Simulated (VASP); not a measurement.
Here is a VASP 6.6.1 calculation.

The input INCAR:

```
SYSTEM = MoRh
ALGO = Normal ; EDIFF = 1E-7
EDIFFG = -0.01 ; ENCUT = 600
IBRION = 2 ; ISIF = 3
ISMEAR = 1 ; LASPH = .True.
LCHARG = .False. ; LMIXTAU = .True.
LREAL = .False. ; LWAVE = .False.
METAGGA = MS2 ; NELM = 80
NSW = 40 ; PREC = Accurate
SIGMA = 0.1
```

KPOINTS

```
k-points
0
Gamma
  11 11 6
  0 0 0
```

The input POSCAR:

```
MoRh
1.0
    2.7954327564      0.0000000000      0.0000000000
   -1.3977163782      2.4209157816      0.0000000000
    0.0000000000      0.0000000000      4.4373670000
Rh Mo
1 1
Direct
    0.3333333333      0.6666666667      0.0000000000
    0.0000000000      0.0000000000      0.5000000000
```

Potentials or basis: VASP PAW PBE potentials, release 64 (Rh_pv, Mo_sv).

Command:

```sh
$ cat potpaw_PBE.64/Rh_pv/POTCAR potpaw_PBE.64/Mo_sv/POTCAR > POTCAR
$ mpirun -np 1 vasp_std > vasp.out
```

(1) Estimate the relaxed cell.

(2) What does it give for the relaxed volume?

Results:

(1) a = 2.753 Å, b = 2.753 Å, c = 4.409 Å, α = 90.00°, β = 90.00°, γ = 120.00°.

(2) 14.47 Å³/atom.

Caveat: the PAW data sets were made with another functional, which shifts forces and pressure a little.

The MS2 cell relaxation behind this (2 atoms in its input) took 14 min of wall time on one MPI rank of Intel Xeon Platinum 8259CL (Skylake/Cascade Lake). The host was shared with other jobs, which can slow a run.
